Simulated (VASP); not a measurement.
# Band-edge properties of BN, part 7 of 8

Wanted: where the band edges of BN lie, how heavy the carriers are and how strain moves the gap. The start is a cell from a database of measured crystal structures.

VASP 6.6.1, plane waves and PAW; the level of theory is named at each step.

So far. Step 14 (Bands of the strained cell, strain along x 0.5 %): The run ends at a pressure of 0.72 GPa, with forces up to 4.7e-4 eV/Å. Step 16 (Bands of the strained cell): The run ends at a pressure of 4.43 GPa, with forces up to 4.7e-4 eV/Å.

The database entry behind the starting cell differs from later determinations by our own check (about 0.3 % short, minor phase), so it need not match the best structure at ambient conditions.

## 18. Bands of the strained cell

Level of this step: PBEsol; plane waves and PAW (B, N) (VASP).

Input file INCAR:

```
SYSTEM = BN
PREC = Accurate
ENCUT = 520
EDIFF = 1E-06
NELM = 100
ISMEAR = 0
SIGMA = 0.02
LREAL = .FALSE.
ALGO = Normal
GGA = PS
NBANDS = 22
LORBIT = 11
LWAVE = .FALSE.
LCHARG = .FALSE.
KPAR = 4
ISIF = 2
```

Input file POSCAR:

```
BN
1.0
    2.4982400000      0.0000000000      0.0000000000
   -1.2491200000      2.1743566950      0.0000000000
    0.0000000000      0.0000000000      6.6357000000
B N
2 2
Direct
    0.3335135202      0.6670280404      0.2500000000
    0.6664864798      0.3329719596      0.7500000000
    0.3335159245      0.6670328489      0.7500000000
    0.6664840755      0.3329671511      0.2500000000
```

Input file KPOINTS:

```
Automatic mesh
0
Gamma
12 12 4
0 0 0
```

Input file KPOINTS_OPT:

```
Line mode
16
Line-mode
Reciprocal
  0.00000000   0.00000000   0.00000000 GAMMA
 -0.66501246   0.33250623   0.00000000 X

 -0.66501246   0.33250623   0.00000000 X
 -0.50000000   0.00000000   0.00000000 S

 -0.50000000   0.00000000   0.00000000 S
 -0.50000000   0.00000000   0.50000000 R

 -0.50000000   0.00000000   0.50000000 R
 -0.66501246   0.33250623   0.50000000 A

 -0.66501246   0.33250623   0.50000000 A
  0.00000000   0.00000000   0.50000000 Z

  0.00000000   0.00000000   0.50000000 Z
  0.00000000   0.00000000   0.00000000 GAMMA

  0.00000000   0.00000000   0.00000000 GAMMA
  0.00000000  -0.50000000   0.00000000 Y

  0.00000000  -0.50000000   0.00000000 Y
 -0.33498754  -0.33250623   0.00000000 X1

 -0.33498754  -0.33250623   0.00000000 X1
 -0.33498754  -0.33250623   0.50000000 A1

 -0.33498754  -0.33250623   0.50000000 A1
  0.00000000  -0.50000000   0.50000000 T

  0.00000000  -0.50000000   0.50000000 T
  0.00000000  -0.50000000   0.00000000 Y

  0.00000000   0.00000000   0.50000000 Z
  0.00000000  -0.50000000   0.50000000 T
```

The projector-augmented-wave data sets are B and N (PBE family, release 64).

Launch:

```bash
$ mpirun -np 4 vasp_std
```

What it wrote:

```text
[... set-up lines as in an earlier step ...]
 entering main loop
       N       E                     dE             d eps       ncg     rms          rms(c)
DAV:   1     0.416619661454E+02    0.41662E+02   -0.74965E+03  5684   0.673E+02
DAV:   2    -0.373463266678E+02   -0.79008E+02   -0.73708E+02  7212   0.185E+02
DAV:   3    -0.399788503524E+02   -0.26325E+01   -0.26143E+01  7106   0.297E+01
DAV:   4    -0.399901340297E+02   -0.11284E-01   -0.11283E-01  6212   0.218E+00
[...]
DAV:  11    -0.365548217778E+02   -0.17593E-04   -0.30410E-05  6912   0.387E-02    0.165E-02
DAV:  12    -0.365548431710E+02   -0.21393E-04   -0.23093E-05  6126   0.239E-02    0.264E-03
DAV:  13    -0.365548434793E+02   -0.30824E-06   -0.26791E-07  6132   0.331E-03
   1 F= -.36554843E+02 E0= -.36554843E+02  d E =-.595203E-34
 Start KPOINTS_OPT (optional k-point list driver)
k-point batch [1-129\192]
       N       E                     dE             ncg
DAV:   1     0.787137209312E+02   -0.73925E+05     5676
DAV:   2    -0.956982138370E+04   -0.96485E+04     7300
DAV:   3    -0.989196617075E+04   -0.32214E+03     7228
DAV:   4    -0.989307983552E+04   -0.11137E+01     6158
DAV:   5    -0.989308363264E+04   -0.37971E-02     6878
DAV:   6    -0.989308365371E+04   -0.21068E-04     6582
DAV:   7    -0.989308365384E+04   -0.13538E-06     5808
k-point batch [130-192\192]
       N       E                     dE             ncg
DAV:   1     0.275201265641E+05   -0.44916E+05     2780
DAV:   2     0.230154317553E+05   -0.45047E+04     3480
DAV:   3     0.228668932395E+05   -0.14854E+03     3546
DAV:   4     0.228663644828E+05   -0.52876E+00     2984
DAV:   5     0.228663626639E+05   -0.18189E-02     3402
DAV:   6     0.228663626539E+05   -0.99894E-05     3148
DAV:   7     0.228663626538E+05   -0.71472E-07     2856
```

It took 42 s on 4 MPI ranks of AMD EPYC 7R43, shared host; peak memory 0.88 GiB.

Parts of OUTCAR (step 18):

```text
  Total        0.5341406     -0.2260833      0.1791690      0.0000000      0.0000000      0.0000000
  in kB       23.7418471    -10.0491049      7.9638245      0.0000000      0.0000000      0.0000000
  external PRESSURE =       7.2188556 kB  Pullay stress =       0.0000000 kB

 POSITION                                       TOTAL-FORCE (eV/Angst)
 -----------------------------------------------------------------------------------
     -0.00000      1.45036      1.65892        -0.000000     -0.000483      0.000000
      1.24912      0.72400      4.97677         0.000000      0.000483     -0.000000
     -0.00000      1.45037      4.97677         0.000000      0.000304      0.000000
      1.24912      0.72399      1.65892        -0.000000     -0.000304      0.000000
 -----------------------------------------------------------------------------------
    total drift:                                0.000000     -0.000000      0.000000

  FREE ENERGIE OF THE ION-ELECTRON SYSTEM (eV)
  ---------------------------------------------------
  free  energy   TOTEN  =       -36.5548434793 eV

  energy  without entropy=      -36.5548434793  energy(sigma->0) =      -36.55484348

[... 2 parts as in an earlier step ...]

[... 1 further part left out ...]
[key lines of the parts left out:]
E-fermi :   2.3583
```

Electronic bands along the path, in eV, zero at the valence-band top; v1 is the highest filled band, c1 the lowest empty one:

```tsv
point	v4	v3	v2	v1	c1	c2	c3	c4
Γ	-1.37	-1.33	-1.31	-1.27	5.02	10.14	11.43	11.50
0.53 of the way	-4.22	-4.16	-3.89	-2.02	7.84	7.91	8.01	12.18
X	-7.16	-7.16	-0.13	-0.13	4.74	4.74	10.47	13.05
0.47 of the way	-5.69	-5.61	-1.01	-0.17	4.40	5.34	11.23	12.04
S	-4.20	-4.13	-1.50	-0.46	4.13	5.54	9.37	9.79
0.47 of the way	-4.19	-4.14	-1.36	-0.58	4.20	5.25	9.52	9.80
R	-4.16	-4.16	-0.96	-0.96	4.60	4.60	9.76	9.76
0.53 of the way	-5.65	-5.65	-0.54	-0.54	4.66	4.66	11.94	11.94
A	-7.16	-7.16	-0.04	-0.04	4.52	4.52	11.71	11.71
0.53 of the way	-3.69	-3.69	-3.50	-3.50	8.04	8.04	10.68	10.68
Z	-1.35	-1.35	-1.29	-1.29	7.43	7.43	11.50	11.50
0.53 of the way	-1.37	-1.34	-1.31	-1.28	5.65	9.35	11.45	11.52
Γ	-1.37	-1.33	-1.31	-1.27	5.02	10.14	11.43	11.50
0.47 of the way	-4.73	-2.89	-2.79	-2.73	6.65	8.93	9.56	10.63
Y	-4.11	-4.04	-1.54	-0.49	4.08	5.53	9.48	9.95
0.47 of the way	-5.35	-5.27	-1.15	-0.25	4.32	5.38	10.98	11.79
X1	-7.16	-7.16	-0.13	-0.13	4.74	4.74	10.47	13.05
0.53 of the way	-7.16	-7.16	-0.08	-0.08	4.62	4.62	10.84	12.89
A1	-7.16	-7.16	-0.04	-0.04	4.52	4.52	11.71	11.71
0.53 of the way	-5.31	-5.31	-0.66	-0.66	4.64	4.64	11.70	11.70
T	-4.08	-4.08	-1.00	-1.00	4.57	4.57	9.91	9.91
0.53 of the way	-4.10	-4.05	-1.40	-0.61	4.16	5.23	9.64	9.96
Y	-4.11	-4.04	-1.54	-0.49	4.08	5.53	9.48	9.95
jump to Z	-1.35	-1.35	-1.29	-1.29	7.43	7.43	11.50	11.50
0.53 of the way	-3.59	-3.59	-3.04	-3.04	7.91	7.91	10.11	10.11
T	-4.08	-4.08	-1.00	-1.00	4.57	4.57	9.91	9.91
```

Of the projections kept (B, N), the largest for each band there; the rest of the weight can lie on other orbitals:

```tsv
point	v4	v3	v2	v1	c1	c2	c3	c4
Γ	N 0.70	N 0.70	N 0.70	N 0.70	N 1.00	N 0.97	B 0.82	B 0.82
X	B 0.53	B 0.53	N 0.99	N 0.99	B 0.94	B 0.94	-	N 0.80
S	N 0.59	N 0.59	N 0.82	N 0.93	B 0.99	B 0.72	B 0.54	B 0.72
R	N 0.59	N 0.59	N 0.87	N 0.87	B 0.85	B 0.85	B 0.67	B 0.67
A	B 0.53	B 0.53	N 1.00	N 1.00	B 1.00	B 1.00	N 0.86	N 0.86
Z	N 0.70	N 0.70	N 0.70	N 0.70	N 0.96	N 0.96	B 0.82	B 0.82
```

The electronic bands as a text plot (rows in eV, shown from -8.0 to 9.8 only; labels by their first letter):

```
    9.4 |  ++ +     ++++                ++  ++          ++
    8.7 |                           +    + +
    7.9 |    +                 ++++       +                +++
    7.2 |                          +      +               +   +
    6.4 |  ++ +               +     +    + +
    5.7 | +    +   +++                 ++   +++          +     +
    5.0 |+     ++++   +++++ ++       ++    +   ++++ +++ +       +
    4.2 |         +++++    +                ++++   +   +++
    3.5 |
    2.7 |
    2.0 |
    1.3 |
    0.5 |
   -0.2 |      *******    ***               **********   *
   -1.0 |     *   **  ****   *     ****    *  **      *** *     *
   -1.7 |**  * *    **        *   ******    **           ***   *
   -2.4 | **  *                  *     *****               ** *
   -3.2 |  **                  ***      ***                 ***
   -3.9 |*** *       ***       **    ***  ****         ***   * **
   -4.7 |   *       *   *       **  *    *    *       *     *
   -5.4 |  *  *    *     *    *   **    *            *    ** *
   -6.1 |**  * *  *       *  * *    ****  *    *    *
   -6.9 |     * **         ** *                 ****          *
   -7.6 |      ***         * *                   ***
         Γ       X   S R   A       Z  Γ      Y   X A   TY|Z     T
```

On this path the gap is indirect, 4.08 eV, with the valence top between Γ and X and the conduction bottom at Y. The least direct gap is 4.56 eV.

## 19. Strained cell, atoms relaxed

INCAR: that of step 18 with these lines changed.

```diff
@@ -10,3 +10,3 @@
 GGA = PS
-NBANDS = 22
+NBANDS = 14
 LORBIT = 11
@@ -15,2 +15,5 @@
 KPAR = 4
+IBRION = 2
+NSW = 30
 ISIF = 2
+EDIFFG = -0.003
```

Input file POSCAR:

```
BN
1.0
    2.4982400000      0.0000000000      0.0000000000
   -1.2491200000      2.1635390000      0.0000000000
    0.0000000000      0.0000000000      6.6025215000
B N
2 2
Direct
    0.3333330000      0.6666670000      0.2500000000
    0.6666670000      0.3333330000      0.7500000000
    0.3333330000      0.6666670000      0.7500000000
    0.6666670000      0.3333330000      0.2500000000
```

KPOINTS is that of step 18.

Launch:

```bash
$ mpirun -np 4 vasp_std
```

What it wrote:

```text
[... set-up lines as in an earlier step ...]
 entering main loop
       N       E                     dE             d eps       ncg     rms          rms(c)
DAV:   1     0.553449441132E+02    0.55345E+02   -0.81740E+03  1596   0.105E+03
DAV:   2    -0.361305283732E+02   -0.91475E+02   -0.81718E+02  2234   0.242E+02
DAV:   4    -0.400314839467E+02   -0.31150E-01   -0.31138E-01  1896   0.502E+00
DAV:   5    -0.400318514473E+02   -0.36750E-03   -0.36743E-03  2082   0.518E-01    0.111E+01
[...]
DAV:  11    -0.365521657368E+02   -0.73931E-04   -0.67942E-05  1986   0.700E-02    0.200E-02
DAV:  12    -0.365521703092E+02   -0.45724E-05   -0.17939E-05  1722   0.321E-02    0.224E-03
DAV:  13    -0.365521703686E+02   -0.59403E-07   -0.54663E-07  1626   0.606E-03
   1 F= -.36552170E+02 E0= -.36552170E+02  d E =-.365522E+02
[...]
reached required accuracy - stopping structural energy minimisation
```

It took 8.8 s on 4 MPI ranks; peak memory 0.52 GiB; 29 s of CPU time.

OUTCAR, selected parts (step 19):

```text
  Total        0.7664402      0.7664400      0.2078796      0.0000000     -0.0000000      0.0000000
  in kB       34.4096401     34.4096304      9.3328390      0.0000000     -0.0000000      0.0000000
  external PRESSURE =      26.0507031 kB  Pullay stress =       0.0000000 kB

 POSITION                                       TOTAL-FORCE (eV/Angst)
 -----------------------------------------------------------------------------------
     -0.00000      1.44236      1.65063         0.000000     -0.000000      0.000000
      1.24912      0.72118      4.95189        -0.000000     -0.000000      0.000000
     -0.00000      1.44236      4.95189         0.000000     -0.000000      0.000000
      1.24912      0.72118      1.65063        -0.000000      0.000000      0.000000
 -----------------------------------------------------------------------------------
    total drift:                               -0.000225      0.000130      0.000003

  FREE ENERGIE OF THE ION-ELECTRON SYSTEM (eV)
  ---------------------------------------------------
  free  energy   TOTEN  =       -36.5521703686 eV

  energy  without entropy=      -36.5521703686  energy(sigma->0) =      -36.55217037

[... 2 parts as in an earlier step ...]

[... 2 further parts left out ...]
[key lines of the parts left out:]
E-fermi :   2.4241
```

## 20. Bands of the strained cell

INCAR: that of step 19 with these lines changed.

```diff
@@ -10,3 +10,3 @@
 GGA = PS
-NBANDS = 14
+NBANDS = 22
 LORBIT = 11
@@ -15,5 +15,2 @@
 KPAR = 4
-IBRION = 2
-NSW = 30
 ISIF = 2
-EDIFFG = -0.003
```

POSCAR is that of step 19.

KPOINTS is that of step 19.

Input file KPOINTS_OPT:

```
Line mode
16
Line-mode
Reciprocal
  0.00000000   0.00000000   0.00000000 GAMMA
  0.50000000   0.00000000   0.00000000 M

  0.50000000   0.00000000   0.00000000 M
  0.33333333   0.33333333   0.00000000 K

  0.33333333   0.33333333   0.00000000 K
  0.00000000   0.00000000   0.00000000 GAMMA

  0.00000000   0.00000000   0.00000000 GAMMA
  0.00000000   0.00000000   0.50000000 A

  0.00000000   0.00000000   0.50000000 A
  0.50000000   0.00000000   0.50000000 L

  0.50000000   0.00000000   0.50000000 L
  0.33333333   0.33333333   0.50000000 H

  0.33333333   0.33333333   0.50000000 H
  0.00000000   0.00000000   0.50000000 A

  0.50000000   0.00000000   0.50000000 L
  0.50000000   0.00000000   0.00000000 M

  0.33333333   0.33333333   0.00000000 K
  0.33333333   0.33333333   0.50000000 H
```

Launch:

```bash
$ mpirun -np 4 vasp_std
```

What it wrote:

```text
[... set-up lines as in an earlier step ...]
 entering main loop
       N       E                     dE             d eps       ncg     rms          rms(c)
DAV:   1     0.407687217720E+02    0.40769E+02   -0.75108E+03  2516   0.672E+02
DAV:   2    -0.374198321484E+02   -0.78189E+02   -0.73182E+02  3266   0.184E+02
DAV:   3    -0.400209002579E+02   -0.26011E+01   -0.25828E+01  3154   0.294E+01
DAV:   4    -0.400318019444E+02   -0.10902E-01   -0.10901E-01  2766   0.216E+00
[...]
DAV:  11    -0.365521495634E+02   -0.17151E-04   -0.30586E-05  3044   0.388E-02    0.165E-02
DAV:  12    -0.365521701284E+02   -0.20565E-04   -0.22200E-05  2700   0.236E-02    0.266E-03
DAV:  13    -0.365521704130E+02   -0.28459E-06   -0.25388E-07  2692   0.323E-03
   1 F= -.36552170E+02 E0= -.36552170E+02  d E =-.847125E-12
 Start KPOINTS_OPT (optional k-point list driver)
k-point batch [1-57\144]
       N       E                     dE             ncg
DAV:   1     0.174247597896E+03   -0.25931E+05     2508
DAV:   2    -0.411221025138E+04   -0.42865E+04     3312
DAV:   3    -0.424992126421E+04   -0.13771E+03     3122
DAV:   4    -0.425037702631E+04   -0.45576E+00     2724
DAV:   5    -0.425037856029E+04   -0.15340E-02     3144
DAV:   6    -0.425037856892E+04   -0.86287E-05     2876
DAV:   7    -0.425037856898E+04   -0.59303E-07     2566
[...]
k-point batch [115-144\144]
       N       E                     dE             ncg
DAV:   1     0.160409341920E+05   -0.24738E+05     1320
DAV:   2     0.139758417205E+05   -0.20651E+04     1634
DAV:   3     0.139103160449E+05   -0.65526E+02     1694
DAV:   4     0.139100798940E+05   -0.23615E+00     1430
DAV:   5     0.139100790458E+05   -0.84814E-03     1640
DAV:   6     0.139100790412E+05   -0.45781E-05     1496
DAV:   7     0.139100790412E+05   -0.35230E-07     1390
```

It took 25 s on 4 MPI ranks; peak memory 0.65 GiB; 87 s of CPU time.

From OUTCAR (step 20):

```text
  Total        0.7675772      0.7675770      0.2075826      0.0000000      0.0000000      0.0000000
  in kB       34.4606864     34.4606767      9.3195023      0.0000000      0.0000000      0.0000000
  external PRESSURE =      26.0802885 kB  Pullay stress =       0.0000000 kB

 POSITION                                       TOTAL-FORCE (eV/Angst)
 -----------------------------------------------------------------------------------
     -0.00000      1.44236      1.65063        -0.000000     -0.000000      0.000000
      1.24912      0.72118      4.95189         0.000000     -0.000000      0.000000
     -0.00000      1.44236      4.95189        -0.000000      0.000000      0.000000
      1.24912      0.72118      1.65063         0.000000     -0.000000      0.000000
 -----------------------------------------------------------------------------------
    total drift:                               -0.000225      0.000130      0.000003

  FREE ENERGIE OF THE ION-ELECTRON SYSTEM (eV)
  ---------------------------------------------------
  free  energy   TOTEN  =       -36.5521704130 eV

  energy  without entropy=      -36.5521704130  energy(sigma->0) =      -36.55217041

[... 2 parts as in an earlier step ...]

[... 1 further part left out ...]
[key lines of the parts left out:]
E-fermi :   2.3500
```

The run ends at a pressure of 2.61 GPa.

## 21. Strained cell, atoms relaxed

INCAR: that of step 20 with these lines changed.

```diff
@@ -10,3 +10,3 @@
 GGA = PS
-NBANDS = 22
+NBANDS = 14
 LORBIT = 11
@@ -15,2 +15,5 @@
 KPAR = 4
+IBRION = 2
+NSW = 30
 ISIF = 2
+EDIFFG = -0.003
```

POSCAR: that of step 20 with these lines changed.

```diff
@@ -4,3 +4,3 @@
    -1.2491200000      2.1635390000      0.0000000000
-    0.0000000000      0.0000000000      6.6025215000
+    0.0000000000      0.0000000000      6.6688785000
 B N
```

KPOINTS is that of step 20.

Launch:

```bash
$ mpirun -np 4 vasp_std
```

What it wrote:

```text
[... set-up lines as in an earlier step ...]
 entering main loop
       N       E                     dE             d eps       ncg     rms          rms(c)
DAV:   1     0.537654405658E+02    0.53765E+02   -0.81518E+03  1604   0.106E+03
DAV:   2    -0.362079533627E+02   -0.89973E+02   -0.82029E+02  2244   0.241E+02
DAV:   3    -0.400154636197E+02   -0.38075E+01   -0.37884E+01  2076   0.508E+01
DAV:   4    -0.400471583818E+02   -0.31695E-01   -0.31673E-01  1934   0.501E+00
[...]
DAV:  11    -0.365543585324E+02   -0.80407E-04   -0.71532E-05  2022   0.717E-02    0.204E-02
DAV:  12    -0.365543635853E+02   -0.50529E-05   -0.19039E-05  1680   0.329E-02    0.229E-03
DAV:  13    -0.365543636511E+02   -0.65828E-07   -0.56977E-07  1638   0.620E-03
   1 F= -.36554364E+02 E0= -.36554364E+02  d E =-.365544E+02
[...]
reached required accuracy - stopping structural energy minimisation
```

Elapsed: 9 s, on 4 MPI ranks; peak memory 0.49 GiB; 30 s of CPU time.

From OUTCAR (step 21):

```text
  Total        0.7619918      0.7619916      0.1573540     -0.0000000      0.0000000      0.0000000
  in kB       33.8695334     33.8695239      6.9941775     -0.0000000      0.0000000      0.0000000
  external PRESSURE =      24.9110783 kB  Pullay stress =       0.0000000 kB

 POSITION                                       TOTAL-FORCE (eV/Angst)
 -----------------------------------------------------------------------------------
     -0.00000      1.44236      1.66722         0.000000      0.000000      0.000000
      1.24912      0.72118      5.00166        -0.000000     -0.000000      0.000000
     -0.00000      1.44236      5.00166         0.000000      0.000000      0.000000
      1.24912      0.72118      1.66722        -0.000000      0.000000      0.000000
 -----------------------------------------------------------------------------------
    total drift:                               -0.000208      0.000161      0.000002

  FREE ENERGIE OF THE ION-ELECTRON SYSTEM (eV)
  ---------------------------------------------------
  free  energy   TOTEN  =       -36.5543636511 eV

  energy  without entropy=      -36.5543636511  energy(sigma->0) =      -36.55436365

[... 2 parts as in an earlier step ...]

[... 2 further parts left out ...]
[key lines of the parts left out:]
E-fermi :   2.3241
```

(Continued in part 8 of 8.)

[Lines on the potential files, build, host, timing and source positions are cut from VASP's logs without a mark.]

[Logs are printed without paths, hosts, clocks, repeated set-up lines and the standing remarks that a program may print on its own settings, such as how far it seeks lower states.]

[Hosts, paths, dates, database ids (printed as entryN), source tags and the programs' standing remarks are cut or masked in the printed files.]

[In band tables of VASP the shares of atoms and orbitals are scaled to a sum of 1 inside the atoms' spheres.]
